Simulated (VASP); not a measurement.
# Al2Zn (P-3m1) in VASP: further runs

Al2Zn is run at these levels: PBEsol; tasks: single point.

Everything below comes from runs of VASP 6.6.1. Logs are shortened: lines on timing, memory, paths and dates and some standing lists are left out, and cuts for length are marked.

## 1. The cell of the first run

It takes space group P-3m1 (No. 164, trigonal). The conventional cell has a = 3.120 Å, b = 3.120 Å, c = 6.435 Å, α = 90.00°, β = 90.00°, γ = 120.00°. Within 3.7 Å of Al (site symmetry 3m) lie 3 Zn at 2.78 Å and 9 Al at 2.84 to 3.12 Å. Within 3.7 Å of Zn (site symmetry -3m) lie 6 Al at 2.78 Å and 6 Zn at 3.12 Å.

## 2. Single point, PBEsol (18.09 Å³/atom)

INCAR reads:

```
PREC = Accurate
ENCUT = 520
EDIFF = 1E-6
ISMEAR = 0
SIGMA = 0.15
LREAL = False
LASPH = True
NELM = 60
ALGO = Fast
ISIF = 2
LWAVE = False
LCHARG = False
GGA = PS
NBANDS = 16
```

KPOINTS reads:

```
Automatic mesh
0
Gamma
  18 18 6
```

POSCAR reads:

```
Al2Zn
1.0
    3.1201805893      0.0000000000      0.0000000000
   -1.5600902947      2.7021556547      0.0000000000
    0.0000000000      0.0000000000      6.4353724654
Al Zn
2 1
Direct
    0.3333333333      0.6666666667      0.3290843613
    0.6666666667      0.3333333333      0.6709156387
    0.0000000000      0.0000000000      0.0000000000
```

Potentials or basis: VASP PAW PBE potentials, release 64 (Al, Zn).

Started as:

```
$ cat potpaw_PBE.64/Al/POTCAR potpaw_PBE.64/Zn/POTCAR > POTCAR
$ mpirun -np 1 vasp_std > vasp.out
```

OUTCAR:

```text
PREC = Accurate
   ENCUT = 520
   EDIFF = 1E-6
   ISMEAR = 0
   LREAL = False
   LASPH = True
   NELM = 60
   ISIF = 2
   GGA = PS

 ion  position               nearest neighbor table
   1  0.333  0.667  0.329-   3 2.78   3 2.78   3 2.78   2 2.84   2 2.84   2 2.84
   2  0.667  0.333  0.671-   3 2.78   3 2.78   3 2.78   1 2.84   1 2.84   1 2.84
   3  0.000  0.000  0.000-   1 2.78   2 2.78   1 2.78   2 2.78   2 2.78   1 2.78

  LATTYP: Found a hexagonal cell.
 ALAT       =     3.1201805893
 C/A-ratio  =     2.0625000000

  Lattice vectors:

 A1 = (   3.1201805893,   0.0000000000,   0.0000000000)
 A2 = (  -1.5600902947,   2.7021556547,   0.0000000000)
 A3 = (   0.0000000000,   0.0000000000,   6.4353724654)

Analysis of symmetry for initial positions (statically):
=====================================================================
 Subroutine PRICEL returns:
 Original cell was already a primitive cell.

 Routine SETGRP: Setting up the symmetry group for a
 hexagonal supercell.

 Subroutine GETGRP returns: Found 12 space group operations
 (whereof 12 operations were pure point group operations)
 out of a pool of 24 trial point group operations.

The static configuration has the point symmetry D_3d.

Analysis of symmetry for dynamics (positions and initial velocities):
=====================================================================
 Subroutine PRICEL returns:
 Original cell was already a primitive cell.

 Routine SETGRP: Setting up the symmetry group for a
 hexagonal supercell.

 Subroutine GETGRP returns: Found 12 space group operations
 (whereof 12 operations were pure point group operations)
 out of a pool of 24 trial point group operations.

The dynamic configuration has the point symmetry D_3d.

 Subroutine INISYM returns: Found 12 space group operations
 (whereof 12 operations are pure point group operations),
 and found     1 'primitive' translations

----------------------------------------------------------------------------------------

                                     Primitive cell

  volume of cell :      54.2580

  direct lattice vectors                    reciprocal lattice vectors
     3.120180589  0.000000000  0.000000000     0.320494270  0.185037453  0.000000000
    -1.560090295  2.702155655  0.000000000     0.000000000  0.370074906  0.000000000
     0.000000000  0.000000000  6.435372465     0.000000000  0.000000000  0.155391161

  length of vectors
     3.120180589  3.120180589  6.435372465     0.370074906  0.370074906  0.155391161

  position of ions in fractional coordinates (direct lattice)
     0.333333333  0.666666667  0.329084361
     0.666666667  0.333333333  0.670915639
     0.000000000  0.000000000  0.000000000

  ion indices of the primitive-cell ions
   primitive index   ion index
                 1           1
                 2           2
                 3           3

----------------------------------------------------------------------------------------

 KPOINTS: Automatic mesh

Automatic generation of k-mesh.
 Grid dimensions read from file:
 generate k-points for:   18   18    6

 Generating k-lattice:

  Cartesian coordinates                     Fractional coordinates (reciprocal lattice)
     0.017805237  0.010279859  0.000000000     0.055555556  0.000000000  0.000000000
     0.000000000  0.020559717  0.000000000     0.000000000  0.055555556  0.000000000
     0.000000000  0.000000000  0.025898527     0.000000000  0.000000000  0.166666667

  Length of vectors
     0.020559717  0.020559717  0.025898527

  Shift w.r.t. Gamma in fractional coordinates (k-lattice)
     0.000000000  0.000000000  0.000000000

 Subroutine IBZKPT returns following result:
 ===========================================

 Found    202 irreducible k-points:

 Following reciprocal coordinates:
            Coordinates               Weight
  0.000000  0.000000  0.000000      1.000000
  0.055556  0.000000  0.000000      6.000000
  0.111111  0.000000  0.000000      6.000000
  0.166667  0.000000  0.000000      6.000000
  0.222222  0.000000  0.000000      6.000000
  0.277778  0.000000  0.000000      6.000000
[... 16 lines left out ...]
  0.333333  0.111111  0.000000     12.000000
  0.388889  0.111111  0.000000     12.000000
 [... further k-points ...]
   k-points           NKPTS =    202   k-points in BZ     NKDIM =    202   number of bands    NBANDS=     16
   number of dos      NEDOS =    301   number of ions     NIONS =      3
   total plane-waves  NPLWV =  27648
   dimension x,y,z NGX =    24 NGY =   24 NGZ =   48
   dimension x,y,z NGXF=    48 NGYF=   48 NGZF=   96
   ions per type =               2   1
   NGX,Y,Z   is equivalent  to a cutoff of  12.79, 12.79, 12.40 a.u.
   NGXF,Y,Z  is equivalent  to a cutoff of  25.57, 25.57, 24.80 a.u.
 SYSTEM =  unknown system
   PREC   = accura    normal or accurate (medium, high low for compatibility)
   ISTART =      0    job   : 0-new  1-cont  2-samecut
   ICHARG =      2    charge: 1-file 2-atom 10-const
   ISPIN  =      1    spin polarized calculation?
   LNONCOLLINEAR =      F non collinear calculations
   LSORBIT =      F    spin-orbit coupling
   LASPH  =      T    aspherical Exc in radial PAW
   ENCUT  =  520.0 eV  38.22 Ry    6.18 a.u.   5.80  5.80 11.97*2*pi/ulx,y,z
   NELM   =     60;   NELMIN=  2; NELMDL= -5     # of ELM steps
   EDIFF  = 0.1E-05   stopping-criterion for ELM
   LREAL  =      F    real-space projection
   EDIFFG = 0.1E-04   stopping-criterion for IOM
   NSW    =      0    number of steps for IOM
   IBRION =     -1    ionic relax: 0-MD 1-quasi-New 2-CG
   NFREE  =      0    steps in history (QN), initial steepest desc. (CG)
   ISIF   =      2    stress and relaxation
   ISYM   =      2    0-nonsym 1-usesym 2-fastsym
   POTIM  = 0.5000    time-step for ionic-motion
   TEBEG  =    0.0;   TEEND  =   0.0 temperature during run
   PSTRESS=    0.0 pullay stress
   NELECT =      18.0000    total number of electrons
   NUPDOWN=      -1.0000    fix difference up-down
   EMIN   =  10.00;   EMAX   =-10.00  energy-range for DOS
   EFERMI =   0.00;   METHOD = LEGACY
   ISMEAR =     0;   SIGMA  =   0.15  broadening in eV -4-tet -1-fermi 0-gaus
   EFERMI_NEDOS =   21; number of points for ismear=-14 and -15
   IALGO  =     68    algorithm
   IMIX   =      4    mixing-type and parameters
     AMIX     =   0.40;   BMIX     =  1.00
     AMIX_MAG =   1.60;   BMIX_MAG =  1.00
  volume/ion in A,a.u.               =      18.09       122.05
  Fermi-wavevector in a.u.,A,eV,Ry     =   1.133299  2.141624 17.474861  1.284366
  Thomas-Fermi vector in A             =   2.270001
   LORBIT       =      0    0 simple, 1 ext, 2 COOP (PROOUT), +10 PAW based schemes
   GGA     = PS    functional components
   LHFCALC =     F    Hartree Fock is set to
   AEXX    =    0.0000 exact exchange contribution
   IVDW    =     0    specifies the selected vdW correction
   LEPSILON=     F    determine dielectric tensor
   LRPA    =     F    only Hartree local field effects (RPA)
 non-spin polarized calculation
 RMM-DIIS sequential band-by-band and
 Gauss-broadening in eV      SIGMA  =   0.15
  energy-cutoff  :      520.00
  volume of cell :       54.26
 maximum number of plane-waves:      1480
   NGX = 11   NGY = 11   NGZ = 23

 number of electron      18.0000007 magnetization

 Free energy of the ion-electron system (eV)
  ---------------------------------------------------
  ext. energy  EPLUGINS =         0.00000000
  ---------------------------------------------------
  free energy    TOTEN  =        -9.47472819 eV

  energy without entropy =       -9.46286970  energy(sigma->0) =       -9.46879894

 E-fermi :   5.3330     XC(G=0): -10.2216

 val. band max:        5.3065059433   @ k =   0.3333   0.3333   0.0000
 cond. band min:       5.3405362126   @ k =  -0.0556   0.3889   0.3333
 fundamental gap:      0.0340302693
 Fermi energy:         5.3330104812

 k-point     1 :       0.0000    0.0000    0.0000
  band No.  band energies     occupation
      1      -4.8135      2.00000
      2      -2.3256      2.00000
      3      -2.0319      2.00000
      4      -2.0319      2.00000
      5      -1.8880      2.00000
      6      -1.8880      2.00000
[... 8 lines left out ...]
     15      16.7282      0.00000
     16      16.7631      0.00000

 k-point     2 :       0.0556    0.0000    0.0000
  band No.  band energies     occupation
      1      -4.7510      2.00000
      2      -2.3067      2.00000
      3      -2.0393      2.00000
      4      -2.0229      2.00000
      5      -1.9274      2.00000
      6      -1.8898      2.00000
[... 8 lines left out ...]
     15      15.6689      0.00000
     16      16.2007      0.00000

 k-point     3 :       0.1111    0.0000    0.0000
  band No.  band energies     occupation
      1      -4.5642      2.00000
      2      -2.2580      2.00000
      3      -2.0650      2.00000
      4      -1.9969      2.00000
      5      -1.9957      2.00000
      6      -1.8944      2.00000
[... 8 lines left out ...]
     15      14.9807      0.00000
     16      15.1060      0.00000

 k-point     4 :       0.1667    0.0000    0.0000
  band No.  band energies     occupation
      1      -4.2552      2.00000
      2      -2.2076      2.00000
      3      -2.1133      2.00000
      4      -2.0298      2.00000
      5      -1.9591      2.00000
      6      -1.8992      2.00000
[... 8 lines left out ...]
     15      13.8244      0.00000
     16      14.5180      0.00000
[... 324 lines left out ...]
 k-point    22 :       0.2778    0.1111    0.0000
  band No.  band energies     occupation
      1      -2.5955      2.00000
      2      -2.2776      2.00000
      3      -2.1624      2.00000
      4      -1.9733      2.00000
      5      -1.9081      2.00000
      6      -1.6262      2.00000
[... 8 lines left out ...]
     15      11.8001      0.00000
     16      12.0998      0.00000

 k-point    23 :       0.3333    0.1111    0.0000
  band No.  band energies     occupation
      1      -2.3502      2.00000
      2      -2.2262      2.00000
      3      -2.1466      2.00000
      4      -1.9821      2.00000
      5      -1.8225      2.00000
      6      -1.2000      2.00000
[... 8 lines left out ...]
     15      12.4322      0.00000
     16      12.7158      0.00000

 k-point    24 :       0.3889    0.1111    0.0000
  band No.  band energies     occupation
      1      -2.3503      2.00000
      2      -2.2167      2.00000
      3      -2.0671      2.00000
      4      -1.9900      2.00000
      5      -1.7738      2.00000
      6      -0.4079      2.00000
[... 8 lines left out ...]
     15      13.0643      0.00000
     16      13.4934      0.00000

 [... further k-points ...]

------------------------ aborting loop because EDIFF is reached ----------------------------------------

  FORCE on cell =-STRESS in cart. coord.  units (eV):
  Direction    XX          YY          ZZ          XY          YZ          ZX
  --------------------------------------------------------------------------------------
  -------------------------------------------------------------------------------------
  Total       -2.5327045     -2.5327045     -2.4325385      0.0000000     -0.0000000     -0.0000000
  in kB      -74.7878973    -74.7878973    -71.8301080      0.0000000     -0.0000000     -0.0000000
  external PRESSURE =     -73.8019676 kB  Pullay stress =       0.0000000 kB

 VOLUME and BASIS-vectors are now :
 -----------------------------------------------------------------------------
  energy-cutoff  :      520.00
  volume of cell :       54.26
      direct lattice vectors                 reciprocal lattice vectors
     3.120180589  0.000000000  0.000000000     0.320494270  0.185037453  0.000000000
    -1.560090295  2.702155655  0.000000000     0.000000000  0.370074906  0.000000000
     0.000000000  0.000000000  6.435372465     0.000000000  0.000000000  0.155391161

 POSITION                                       TOTAL-FORCE (eV/Angst)
 -----------------------------------------------------------------------------------
     -0.00000      1.80144      2.11778        -0.000000     -0.000000     -0.083969
      1.56009      0.90072      4.31759         0.000000      0.000000      0.083969
      0.00000      0.00000      0.00000         0.000000      0.000000      0.000000
 -----------------------------------------------------------------------------------
    total drift:                                0.000000      0.000000      0.000000

  FREE ENERGIE OF THE ION-ELECTRON SYSTEM (eV)
  ---------------------------------------------------
  free  energy   TOTEN  =        -9.4747281866 eV

  energy  without entropy=       -9.4628697010  energy(sigma->0) =       -9.46879894
```

It took 2 min on 1 thread of Intel Xeon Platinum 8259CL at 2.50GHz (Skylake/Cascade Lake), shared host; peak memory 0.29 GiB.

What came out:

- Free energy: -9.4747 eV
- Pressure: -7.4 GPa
- Largest force: 0.084 eV/Å
- Band gap on the k mesh: zero (bands 9 and 10 overlap by 5.74 eV)

Forces on the atoms (eV/Å):
```
Al   0.000  0.000 -0.084
Al   0.000  0.000  0.084
Zn   0.000  0.000  0.000
```

Stress tensor (GPa, compression positive):
```
-7.48  0.00  0.00
 0.00 -7.48  0.00
 0.00  0.00 -7.18
```

Levels at points of the mesh, in eV from the Fermi level:
```csv
k point,band 5,band 6,band 7,band 8,band 9,band 10,band 11,band 12,band 13,band 14
"(0.00, 0.00, 0.00)",-7.22,-7.22,-6.61,-6.20,3.78,4.50,8.31,8.31,8.56,8.56
"(0.50, 0.00, 0.00)",-7.03,-5.11,-4.72,-2.06,-1.39,-1.23,-0.60,3.91,5.69,7.42
"(0.00, 0.00, 0.50)",-7.36,-7.22,-7.22,-2.58,-1.27,8.37,8.37,9.37,9.37,9.73
"(0.50, 0.00, 0.50)",-7.03,-4.35,-4.34,-3.70,-3.64,2.23,2.87,3.36,3.64,4.51
```

Caveat: the cell stands under tension; the PAW data sets were made with another functional, which shifts forces and pressure a little.

## 3. Single point, PBEsol (18.09 Å³/atom)

INCAR reads:

```
SYSTEM = Al2Zn
PREC     = Accurate       ! precision mode
ENCUT    = 520            ! plane-wave cutoff, eV
EDIFF    = 1E-6           ! SCF threshold, eV
ISMEAR   = 0              ! smearing method
SIGMA    = 0.15           ! smearing width, eV
LREAL    = .FALSE.        ! projectors in reciprocal space
LASPH    = .TRUE.         ! aspherical terms in the spheres
NELM     = 80             ! most SCF steps
ALGO     = Fast           ! electronic algorithm
ISIF     = 2              ! what is computed and relaxed
LWAVE    = .FALSE.        ! write WAVECAR
LCHARG   = .FALSE.        ! write CHGCAR
GGA      = PS             ! functional
NBANDS   = 16             ! bands
```

KPOINTS reads:

```
regular mesh
0
G
  18 18 6
  0 0 0
```

POSCAR reads:

```
Al2Zn
1.0
    2.9964894442      0.0000000000      0.0000000000
   -1.4982447221      2.5950359808      0.0000000000
    0.0000000000      0.0000000000      6.9776253197
Al Zn
2 1
Direct
    0.3333333333      0.6666666667      0.3290843613
    0.6666666667      0.3333333333      0.6709156387
    0.0000000000      0.0000000000      0.0000000000
```

Potentials or basis: VASP PAW PBE potentials, release 64 (Al, Zn).

Started as:

```
$ cat potpaw_PBE.64/Al/POTCAR potpaw_PBE.64/Zn/POTCAR > POTCAR
$ mpirun -np 1 vasp_std > vasp.out
```

Wall time 2.6 min (1 thread of Intel Xeon Platinum 8259CL at 2.50GHz (Skylake/Cascade Lake), shared host); peak memory 0.3 GiB.

Results (log left out):

```
Free energy            : -9.4859 eV
Pressure               : -8.5 GPa
Largest force          : 0.010 eV/Å
Band gap on the k mesh : zero (bands 9 and 10 overlap by 4.04 eV)
```

Forces on the atoms (eV/Å):
```
Al   0.000  0.000 -0.010
Al   0.000  0.000  0.010
Zn   0.000  0.000  0.000
```

Stress tensor (GPa, compression positive):
```
-8.45  0.00  0.00
 0.00 -8.45  0.00
 0.00  0.00 -8.63
```

Levels at points of the mesh, in eV from the Fermi level:
```
           k point  band 6  band 7  band 8  band 9  band 10  band 11  band 12  band 13
(0.00, 0.00, 0.00)   -7.09   -7.09   -6.59    1.81     2.35     9.93     9.93    10.10
(0.50, 0.00, 0.00)   -4.67   -4.36   -2.17   -1.42    -1.28    -0.74     5.14     6.40
(0.00, 0.00, 0.50)   -7.09   -7.09   -3.40   -2.82     8.06     8.76     9.97     9.97
(0.50, 0.00, 0.50)   -4.14   -4.06   -3.44   -3.27     1.88     2.32     2.33     2.64
```

Caveat: the cell stands under tension; the PAW data sets were made with another functional, which shifts forces and pressure a little.

## 4. Single point, PBEsol (18.09 Å³/atom)

INCAR reads:

```
PREC = Accurate
ENCUT = 520
EDIFF = 1E-6
ISMEAR = 0
SIGMA = 0.15
LREAL = F
LASPH = T
NELM = 100
ALGO = Fast
ISIF = 2
LWAVE = F
LCHARG = F
GGA = PS
NBANDS = 16
```

KPOINTS reads:

```
regular mesh
0
Gamma
  18 18 6
```

POSCAR reads:

```
Al2Zn
1.0
    2.7636926973      0.0000000000      0.0000000000
   -1.3818463487      2.3934280841      0.0000000000
    0.0000000000      0.0000000000      8.2026399256
Al Zn
2 1
Direct
    0.3333333333      0.6666666667      0.3290843613
    0.6666666667      0.3333333333      0.6709156387
    0.0000000000      0.0000000000      0.0000000000
```

Started as:

```
$ cat potpaw_PBE.64/Al/POTCAR potpaw_PBE.64/Zn/POTCAR > POTCAR
$ mpirun -np 1 vasp_std > vasp.out
```

It took 2.9 min on 1 thread of Intel Xeon Platinum 8259CL at 2.50GHz (Skylake/Cascade Lake), shared host; peak memory 0.31 GiB.

It converged, with:

* Free energy: -9.3635 eV
* Pressure: -6.1 GPa
* Largest force: 0.030 eV/Å
* Band gap on the k mesh: zero (bands 9 and 10 overlap by 2.84 eV)

Forces on the atoms (eV/Å):
```
Al   0.000  0.000  0.030
Al   0.000  0.000 -0.030
Zn   0.000  0.000  0.000
```

Stress tensor (GPa, compression positive):
```
-4.35  0.00  0.00
 0.00 -4.35  0.00
 0.00  0.00 -9.63
```

Levels at points of the mesh, in eV from the Fermi level:
```tsv
k point	band 7	band 8	band 9	band 10	band 11	band 12
(0.00, 0.00, 0.00)	-6.96	-6.96	-1.15	-0.99	8.68	9.68
(0.50, 0.00, 0.00)	-3.72	-2.25	-1.38	-1.17	-0.28	4.29
(0.00, 0.00, 0.50)	-6.96	-5.35	-4.36	3.56	3.73	13.31
(0.50, 0.00, 0.50)	-3.39	-2.73	-2.51	0.69	1.10	1.90
```

Caveat: the stress differs along the axes, from -10 to -4 GPa; the PAW data sets were made with another functional, which shifts forces and pressure a little.

## 5. Overview

| cell | gap on the mesh (eV) | pressure (GPa) | largest force (eV/Å) |
| --- | --- | --- | --- |
| a = 3.120, b = 3.120, c = 6.435 Å, angles 90.0, 90.0, 120.0°, 3 atoms | none | -7.4 | 0.08 |
| a = 2.996, b = 2.996, c = 6.978 Å, angles 90.0, 90.0, 120.0°, 3 atoms | none | -8.5 | 0.01 |
| a = 2.764, b = 2.764, c = 8.203 Å, angles 90.0, 90.0, 120.0°, 3 atoms | none | -6.1 | 0.03 |

Alike in all rows: task single point; level PBEsol; potentials or basis VASP PAW PBE potentials, release 64 (Al, Zn); no spin polarisation; k mesh 18 × 18 × 6; cutoff (eV) 520; smearing gaussian 0.15 eV.

Caveats: the PAW data sets were made with another functional, which shifts forces and pressure a little; the cell stands under tension (at least some runs); the stress differs along the axes, from -10 to -4 GPa (at least some runs).

Absolute energies hang on the potentials; compare differences alone.

The gap in the log of VASP goes by the Fermi energy; the results here count the filled bands.